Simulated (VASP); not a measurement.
# AlSbPt6: convergence with the number of MPI ranks and smearing, part 3 of 5

A convergence test on AlSbPt6: the number of MPI ranks and smearing. The series runs use r2SCAN, on a cell relaxed with PBE. The cell is invented: it takes the structure of a Materials Project entry for AlPt3 (space group 221 there), with some of its atoms replaced by other elements, volume scaled by an estimate. It may not be a known or stable phase.

VASP 6.6.1, plane waves and PAW; the level of theory is named at each step.

Still holding for the runs below: The k-mesh is coarse for a metal.

So far. Step 6 (Number of MPI ranks: 4 ranks): Against the first of the series the energy stays within 0.01 meV an atom and the pressure within 0.01 GPa, after 14 cycles in 90 s.

### Step 7. Number of MPI ranks: 8 ranks

Level of this step: r2SCAN; plane waves and PAW (Pt, Sb, Al); invented cell (VASP).

The input, INCAR:

```
SYSTEM = AlSbPt6
PREC = Accurate
ENCUT = 400
EDIFF = 1E-06
NELM = 100
ISMEAR = -1
SIGMA = 0.05
LREAL = .FALSE.
ALGO = Normal
METAGGA = R2SCAN
LASPH = .TRUE.
NBANDS = 42
LORBIT = 11
LWAVE = .FALSE.
LCHARG = .FALSE.
KPAR = 8
ISIF = 2
```

The input, POSCAR:

```
AlSbPt6
1.0
    5.6679388831      0.0000000000      0.0000000000
    0.0000000000      5.6679388831      0.0000000000
    0.0000000000      0.0000000000      3.9913207926
Pt Sb Al
6 1 1
Direct
    0.7411068907      0.7411068907      0.5000000000
    0.2588931093      0.2588931093      0.5000000000
    0.0000000000      0.5000000000      0.0000000000
    0.5000000000      0.0000000000      0.0000000000
    0.7411068907      0.2588931093      0.5000000000
    0.2588931093      0.7411068907      0.5000000000
    0.0000000000      0.0000000000      0.0000000000
    0.5000000000      0.5000000000      0.0000000000
```

The input, KPOINTS:

```
Automatic mesh
0
Gamma
4 4 6
0 0 0
```

Potentials, in the order of the species: Pt, Sb and Al (PBE family, release 64).

Started as:

```console
mpirun -np 8 vasp_std
```

The program printed:

```text
[banner, memory and clock lines left out]
running    8 mpi-ranks, on    1 nodes
[...]
|                                                                             |
|           W    W    AA    RRRRR   N    N  II  N    N   GGGG   !!!           |
|           W    W   A  A   R    R  NN   N  II  NN   N  G    G  !!!           |
|           W    W  A    A  R    R  N N  N  II  N N  N  G       !!!           |
|           W WW W  AAAAAA  RRRRR   N  N N  II  N  N N  G  GGG   !            |
|           WW  WW  A    A  R   R   N   NN  II  N   NN  G    G                |
|           W    W  A    A  R    R  N    N  II  N    N   GGGG   !!!           |
|                                                                             |
|     For optimal performance we recommend to set                             |
|       NCORE = 2 up to number-of-cores-per-socket                            |
|     NCORE specifies how many cores store one orbital (NPAR=cpu/NCORE).      |
|     This setting can greatly improve the performance of VASP for DFT.       |
|     The default, NCORE=1 might be grossly inefficient on modern             |
|     multi-core architectures or massively parallel machines. Do your        |
|     Unfortunately you need to use the default for GW and RPA                |
|     calculations (for HF NCORE is supported but not extensively tested      |
|     yet).                                                                   |
|                                                                             |

 [... a notice as in an earlier step ...]

 LDA part: xc-table for (None), standard interpolation
 POSCAR, INCAR and KPOINTS ok, starting setup
[...]
entering main loop
       N       E                     dE             d eps       ncg     rms          rms(c)
[... 7 cycles as in an earlier step ...]
DAV:   8    -0.345091590036E+03    0.83568E-02   -0.10881E-01  2158   0.202E+00    0.117E+00
[... 1 cycle as in an earlier step ...]
DAV:  10    -0.345087955421E+03    0.29672E-03   -0.56890E-03  2240   0.597E-01    0.266E-01
[... 1 cycle as in an earlier step ...]
DAV:  12    -0.345088177778E+03   -0.13927E-04   -0.97707E-05  2188   0.556E-02    0.207E-02
DAV:  13    -0.345088175159E+03    0.26191E-05   -0.91615E-06  2254   0.225E-02    0.769E-03
DAV:  14    -0.345088174708E+03    0.45104E-06   -0.13098E-06  1192   0.709E-03
   1 F= -.34508817E+03 E0= -.34507640E+03  d E =-.235513E-01
```

It took 53 s on 8 MPI ranks of AMD EPYC 7R43, shared host; peak memory 1.9 GiB; 6.9 min of CPU time.

Parts of OUTCAR (step 7):

```text
  Total       -3.8541100     -3.8541100     -3.8234993      0.0000000      0.0000000     -0.0000000
  in kB      -48.1579223    -48.1579223    -47.7754346      0.0000000      0.0000000     -0.0000000
  external PRESSURE =     -48.0304264 kB  Pullay stress =       0.0000000 kB

 POSITION                                       TOTAL-FORCE (eV/Angst)
 -----------------------------------------------------------------------------------
      4.20055      4.20055      1.99566         0.050539      0.050539      0.000000
      1.46739      1.46739      1.99566        -0.050539     -0.050539      0.000000
      0.00000      2.83397      0.00000         0.000000     -0.000000      0.000000
      2.83397      0.00000      0.00000         0.000000     -0.000000      0.000000
      4.20055      1.46739      1.99566         0.050539     -0.050539      0.000000
      1.46739      4.20055      1.99566        -0.050539      0.050539     -0.000000
      0.00000      0.00000      0.00000         0.000000     -0.000000      0.000000
      2.83397      2.83397      0.00000         0.000000     -0.000000      0.000000
 -----------------------------------------------------------------------------------
    total drift:                                0.000000      0.000000      0.000000

  FREE ENERGIE OF THE ION-ELECTRON SYSTEM (eV)
  ---------------------------------------------------
  free  energy   TOTEN  =      -345.0881747081 eV

  energy  without entropy=     -345.0646233792  energy(sigma->0) =     -345.07639904

[... 2 parts as in an earlier step ...]

[... 1 further part left out ...]
[key lines of the parts left out:]
E-fermi :  10.9042
```

Against the first of the series the energy stays within 0.01 meV an atom and the pressure within 0.01 GPa, after 14 cycles in 53 s.

### Step 8. The number of MPI ranks series as a table

This step: convergence of r2SCAN results with the layout; plane waves and PAW; invented cell (VASP 6.6.1).

Derived from the runs above.

Differences are taken from the run with 1 ranks. Results of the series, by row:

```
setting     status  energy less the reference (meV/atom)  pressure (GPa)  largest force difference (meV/Å)  SCF cycles  wall time (s)
1 ranks  converged                                     0          -4.803                                 0          14          309.1
2 ranks  converged                                     0          -4.803                                 0          14            166
4 ranks  converged                                     0          -4.803                                 0          14             90
8 ranks  converged                                     0          -4.803                                 0          14             53
```

### Step 9. Smearing: ISMEAR = 0, SIGMA = 0.01

This step: r2SCAN; plane waves and PAW (Pt, Sb, Al); invented cell (VASP 6.6.1).

Smearing steadies the sum over the Fermi surface at the price of an entropy term.

INCAR: that of step 7 with these lines changed.

```diff
@@ -5,4 +5,4 @@
 NELM = 100
-ISMEAR = -1
-SIGMA = 0.05
+ISMEAR = 0
+SIGMA = 0.01
 LREAL = .FALSE.
```

POSCAR is that of step 7.

KPOINTS is that of step 7.

Started as:

```console
mpirun -np 8 vasp_std
```

The program printed:

```text
[banner, memory and clock lines left out]
running    8 mpi-ranks, on    1 nodes
 distrk:  each k-point on    1 cores,    8 groups
 distr:  one band on    1 cores,    1 groups

 POSCAR found type information on POSCAR PtSbAl
 POSCAR found :  3 types and       8 ions
 [... a notice as in an earlier step ...]

 [... a notice as in an earlier step ...]

 LDA part: xc-table for (None), standard interpolation
 POSCAR, INCAR and KPOINTS ok, starting setup
 FFT: planning ... GRIDC
 FFT: planning ... GRID_SOFT
 FFT: planning ... GRID
 WAVECAR not read
 entering main loop
       N       E                     dE             d eps       ncg     rms          rms(c)
DAV:   1     0.423593291627E+02    0.42359E+02   -0.28699E+04  2024   0.125E+03
DAV:   2    -0.349140961383E+03   -0.39150E+03   -0.37262E+03  2272   0.286E+02
DAV:   3    -0.365166402045E+03   -0.16025E+02   -0.15603E+02  2366   0.541E+01
DAV:   4    -0.365464179938E+03   -0.29778E+00   -0.29688E+00  2296   0.773E+00
DAV:   5    -0.365470926565E+03   -0.67466E-02   -0.67426E-02  2410   0.114E+00    0.264E+01
DAV:   6    -0.345130970988E+03    0.20340E+02   -0.13906E+01  2234   0.209E+01    0.134E+01
DAV:   7    -0.345087482178E+03    0.43489E-01   -0.74959E-01  2286   0.439E+00    0.656E+00
DAV:   8    -0.345080450572E+03    0.70316E-02   -0.95482E-02  2160   0.176E+00    0.107E+00
DAV:   9    -0.345077554370E+03    0.28962E-02   -0.17590E-02  2242   0.840E-01    0.469E-01
DAV:  10    -0.345077880861E+03   -0.32649E-03   -0.37482E-03  2266   0.467E-01    0.227E-01
DAV:  11    -0.345077931921E+03   -0.51060E-04   -0.64128E-04  2282   0.207E-01    0.694E-02
DAV:  12    -0.345077945680E+03   -0.13758E-04   -0.81906E-05  2190   0.483E-02    0.189E-02
DAV:  13    -0.345077943869E+03    0.18103E-05   -0.60955E-06  2244   0.170E-02    0.828E-03
DAV:  14    -0.345077943004E+03    0.86486E-06   -0.10082E-06  1158   0.649E-03
   1 F= -.34507794E+03 E0= -.34507785E+03  d E =-.187252E-03
```

It took 53 s on 8 MPI ranks; peak memory 1.9 GiB; 6.9 min of CPU time.

OUTCAR, selected parts (step 9):

```text
   NELECT =      68.0000    total number of electrons

 E-fermi :  10.9125

 k-point     1 :       0.0000    0.0000    0.0000
  band No.  band energies     occupation
    ...
     29       9.4546      2.00000
     30       9.4660      2.00000
     31       9.5396      2.00000
     32       9.5556      2.00000
     33      10.4615      2.00000
     34      11.0538      0.00000
     35      11.0713      0.00000
     36      11.0713      0.00000
     37      11.9456      0.00000
     38      11.9456      0.00000
    ...

  Total       -3.8819948     -3.8819948     -3.7848703      0.0000000      0.0000000      0.0000000
  in kB      -48.5063479    -48.5063479    -47.2927563      0.0000000      0.0000000      0.0000000
  external PRESSURE =     -48.1018174 kB  Pullay stress =       0.0000000 kB

 POSITION                                       TOTAL-FORCE (eV/Angst)
 -----------------------------------------------------------------------------------
      4.20055      4.20055      1.99566         0.048890      0.048890      0.000000
      1.46739      1.46739      1.99566        -0.048890     -0.048890     -0.000000
      0.00000      2.83397      0.00000         0.000000      0.000000      0.000000
      2.83397      0.00000      0.00000         0.000000      0.000000      0.000000
      4.20055      1.46739      1.99566         0.048890     -0.048890     -0.000000
      1.46739      4.20055      1.99566        -0.048890      0.048890      0.000000
      0.00000      0.00000      0.00000         0.000000      0.000000      0.000000
      2.83397      2.83397      0.00000         0.000000      0.000000      0.000000
 -----------------------------------------------------------------------------------
    total drift:                                0.000000      0.000000      0.000000

  FREE ENERGIE OF THE ION-ELECTRON SYSTEM (eV)
  ---------------------------------------------------
  free  energy   TOTEN  =      -345.0779430045 eV

  energy  without entropy=     -345.0777557528  energy(sigma->0) =     -345.07784938

[... 8 parts as in an earlier step ...]

[... 9 further parts left out ...]
```

This step gave:

* free energy (TOTEN): -345.0779 eV
* energy at zero smearing: -345.0778 eV
* Fermi energy: 10.91 eV
* pressure: -4.810 GPa

The series starts at -43.1347 eV an atom and -4.81 GPa, after 14 cycles in 53 s. The entropy term T·S comes to 0.02 meV an atom in size.

### Step 10. Smearing: ISMEAR = 0, SIGMA = 0.05

INCAR: that of step 9 with these lines changed.

```diff
@@ -6,3 +6,3 @@
 ISMEAR = 0
-SIGMA = 0.01
+SIGMA = 0.05
 LREAL = .FALSE.
```

POSCAR is that of step 9.

KPOINTS is that of step 9.

Started as:

```console
mpirun -np 8 vasp_std
```

The program printed:

```text
[... set-up lines as in an earlier step ...]
 entering main loop
       N       E                     dE             d eps       ncg     rms          rms(c)
DAV:   1     0.423569891891E+02    0.42357E+02   -0.28699E+04  2024   0.125E+03
DAV:   2    -0.349144163122E+03   -0.39150E+03   -0.37263E+03  2272   0.286E+02
DAV:   3    -0.365171416244E+03   -0.16027E+02   -0.15597E+02  2366   0.541E+01
DAV:   4    -0.365468998053E+03   -0.29758E+00   -0.29670E+00  2296   0.772E+00
[...]
DAV:  12    -0.345079048196E+03   -0.13483E-04   -0.89139E-05  2196   0.530E-02    0.200E-02
DAV:  13    -0.345079045646E+03    0.25497E-05   -0.83194E-06  2256   0.215E-02    0.766E-03
DAV:  14    -0.345079045133E+03    0.51329E-06   -0.12432E-06  1208   0.680E-03
   1 F= -.34507905E+03 E0= -.34507783E+03  d E =-.242908E-02
```

It took 53 s on 8 MPI ranks; peak memory 1.9 GiB; 7 min of CPU time.

OUTCAR, selected parts (step 10):

```text
  Total       -3.8795824     -3.8795824     -3.7944400      0.0000000      0.0000000      0.0000000
  in kB      -48.4762048    -48.4762048    -47.4123327      0.0000000      0.0000000      0.0000000
  external PRESSURE =     -48.1215808 kB  Pullay stress =       0.0000000 kB

 POSITION                                       TOTAL-FORCE (eV/Angst)
 -----------------------------------------------------------------------------------
      4.20055      4.20055      1.99566         0.049733      0.049733      0.000000
      1.46739      1.46739      1.99566        -0.049733     -0.049733     -0.000000
      0.00000      2.83397      0.00000         0.000000      0.000000      0.000000
      2.83397      0.00000      0.00000         0.000000      0.000000      0.000000
      4.20055      1.46739      1.99566         0.049733     -0.049733      0.000000
      1.46739      4.20055      1.99566        -0.049733      0.049733     -0.000000
      0.00000      0.00000      0.00000         0.000000      0.000000      0.000000
      2.83397      2.83397      0.00000         0.000000      0.000000      0.000000
 -----------------------------------------------------------------------------------
    total drift:                                0.000000      0.000000      0.000000

  FREE ENERGIE OF THE ION-ELECTRON SYSTEM (eV)
  ---------------------------------------------------
  free  energy   TOTEN  =      -345.0790451328 eV

  energy  without entropy=     -345.0766160549  energy(sigma->0) =     -345.07783059

[... 2 parts as in an earlier step ...]

[... 1 further part left out ...]
[key lines of the parts left out:]
E-fermi :  10.9029
```

Against the run before the energy at zero width stays within 0.01 meV an atom and the pressure within 0.01 GPa, after 14 cycles in 53 s. The entropy term T·S comes to 0.30 meV an atom in size.

### Step 11. Smearing: ISMEAR = 0, SIGMA = 0.1

INCAR: that of step 10 with these lines changed.

```diff
@@ -6,3 +6,3 @@
 ISMEAR = 0
-SIGMA = 0.05
+SIGMA = 0.1
 LREAL = .FALSE.
```

POSCAR is that of step 10.

KPOINTS is that of step 10.

Started as:

```console
mpirun -np 8 vasp_std
```

The program printed:

```text
[... set-up lines as in an earlier step ...]
 entering main loop
       N       E                     dE             d eps       ncg     rms          rms(c)
DAV:   1     0.423510142075E+02    0.42351E+02   -0.28699E+04  2024   0.125E+03
DAV:   2    -0.349153335237E+03   -0.39150E+03   -0.37265E+03  2272   0.286E+02
DAV:   3    -0.365180650413E+03   -0.16027E+02   -0.15597E+02  2366   0.541E+01
DAV:   4    -0.365478177696E+03   -0.29753E+00   -0.29663E+00  2296   0.772E+00
[...]
DAV:  12    -0.345083502975E+03   -0.13642E-04   -0.95158E-05  2186   0.550E-02    0.206E-02
DAV:  13    -0.345083500381E+03    0.25949E-05   -0.90264E-06  2254   0.224E-02    0.759E-03
DAV:  14    -0.345083499936E+03    0.44449E-06   -0.12825E-06  1184   0.702E-03
   1 F= -.34508350E+03 E0= -.34507692E+03  d E =-.131636E-01
```

Wall time 54 s (8 MPI ranks); peak memory 1.9 GiB.

Parts of OUTCAR (step 11):

```text
  Total       -3.8687229     -3.8687229     -3.8112269      0.0000000      0.0000000      0.0000000
  in kB      -48.3405132    -48.3405132    -47.6220877      0.0000000      0.0000000      0.0000000
  external PRESSURE =     -48.1010380 kB  Pullay stress =       0.0000000 kB

 POSITION                                       TOTAL-FORCE (eV/Angst)
 -----------------------------------------------------------------------------------
      4.20055      4.20055      1.99566         0.051573      0.051573     -0.000000
      1.46739      1.46739      1.99566        -0.051573     -0.051573      0.000000
      0.00000      2.83397      0.00000         0.000000     -0.000000      0.000000
      2.83397      0.00000      0.00000         0.000000     -0.000000      0.000000
      4.20055      1.46739      1.99566         0.051573     -0.051573     -0.000000
      1.46739      4.20055      1.99566        -0.051573      0.051573      0.000000
      0.00000      0.00000      0.00000         0.000000     -0.000000      0.000000
      2.83397      2.83397      0.00000         0.000000     -0.000000      0.000000
 -----------------------------------------------------------------------------------
    total drift:                                0.000000      0.000000      0.000000

  FREE ENERGIE OF THE ION-ELECTRON SYSTEM (eV)
  ---------------------------------------------------
  free  energy   TOTEN  =      -345.0834999361 eV

  energy  without entropy=     -345.0703362911  energy(sigma->0) =     -345.07691811

[... 2 parts as in an earlier step ...]

[... 1 further part left out ...]
[key lines of the parts left out:]
E-fermi :  10.9050
```

Against the run before the energy at zero width moves by +0.11 meV an atom while the pressure stays within 0.01 GPa, after 14 cycles in 54 s. The entropy term T·S comes to 1.65 meV an atom in size.

### Step 12. Smearing: ISMEAR = 0, SIGMA = 0.2

INCAR: that of step 11 with these lines changed.

```diff
@@ -6,3 +6,3 @@
 ISMEAR = 0
-SIGMA = 0.1
+SIGMA = 0.2
 LREAL = .FALSE.
```

POSCAR is that of step 11.

KPOINTS is that of step 11.

Started as:

```console
mpirun -np 8 vasp_std
```

The program printed:

```text
[... set-up lines as in an earlier step ...]
 entering main loop
       N       E                     dE             d eps       ncg     rms          rms(c)
DAV:   1     0.423307808987E+02    0.42331E+02   -0.28699E+04  2024   0.125E+03
DAV:   2    -0.349185395828E+03   -0.39152E+03   -0.37267E+03  2272   0.286E+02
DAV:   3    -0.365209584188E+03   -0.16024E+02   -0.15591E+02  2366   0.541E+01
DAV:   4    -0.365506980942E+03   -0.29740E+00   -0.29648E+00  2296   0.772E+00
[...]
DAV:  12    -0.345105476769E+03   -0.14542E-04   -0.10323E-04  2200   0.570E-02    0.211E-02
DAV:  13    -0.345105474079E+03    0.26905E-05   -0.94526E-06  2262   0.229E-02    0.793E-03
DAV:  14    -0.345105473623E+03    0.45589E-06   -0.13802E-06  1206   0.723E-03
   1 F= -.34510547E+03 E0= -.34507463E+03  d E =-.616841E-01
```

Elapsed: 54 s, on 8 MPI ranks; peak memory 1.9 GiB; 7.1 min of CPU time.

From OUTCAR (step 12):

```text
  Total       -3.8059140     -3.8059140     -3.8603715      0.0000000      0.0000000     -0.0000000
  in kB      -47.5557027    -47.5557027    -48.2361608      0.0000000      0.0000000     -0.0000000
  external PRESSURE =     -47.7825220 kB  Pullay stress =       0.0000000 kB

 POSITION                                       TOTAL-FORCE (eV/Angst)
 -----------------------------------------------------------------------------------
      4.20055      4.20055      1.99566         0.046733      0.046733      0.000000
      1.46739      1.46739      1.99566        -0.046733     -0.046733      0.000000
      0.00000      2.83397      0.00000         0.000000      0.000000      0.000000
      2.83397      0.00000      0.00000         0.000000      0.000000      0.000000
      4.20055      1.46739      1.99566         0.046733     -0.046733     -0.000000
      1.46739      4.20055      1.99566        -0.046733      0.046733      0.000000
      0.00000      0.00000      0.00000         0.000000      0.000000      0.000000
      2.83397      2.83397      0.00000         0.000000      0.000000      0.000000
 -----------------------------------------------------------------------------------
    total drift:                                0.000000      0.000000      0.000000

  FREE ENERGIE OF THE ION-ELECTRON SYSTEM (eV)
  ---------------------------------------------------
  free  energy   TOTEN  =      -345.1054736228 eV

  energy  without entropy=     -345.0437895189  energy(sigma->0) =     -345.07463157

[... 2 parts as in an earlier step ...]

[... 1 further part left out ...]
[key lines of the parts left out:]
E-fermi :  10.9026
```

Against the run before the energy at zero width moves by +0.29 meV an atom and the pressure by +0.03 GPa, after 14 cycles in 54 s. The entropy term T·S comes to 7.71 meV an atom in size.

[end of part 3 of 5]

[Lines on the potential files, build, host, timing and source positions are cut from VASP's logs without a mark.]

[Logs are printed without paths, hosts, clocks, repeated set-up lines and the standing remarks that a program may print on its own settings, such as how far it seeks lower states.]

[Hosts, paths, dates, database ids (printed as entryN), source tags and the programs' standing remarks are cut or masked in the printed files.]

[A measured line is paired with the nearest computed mode of its activity, which favours agreement.]

[In band tables of VASP the shares of atoms and orbitals are scaled to a sum of 1 inside the atoms' spheres.]
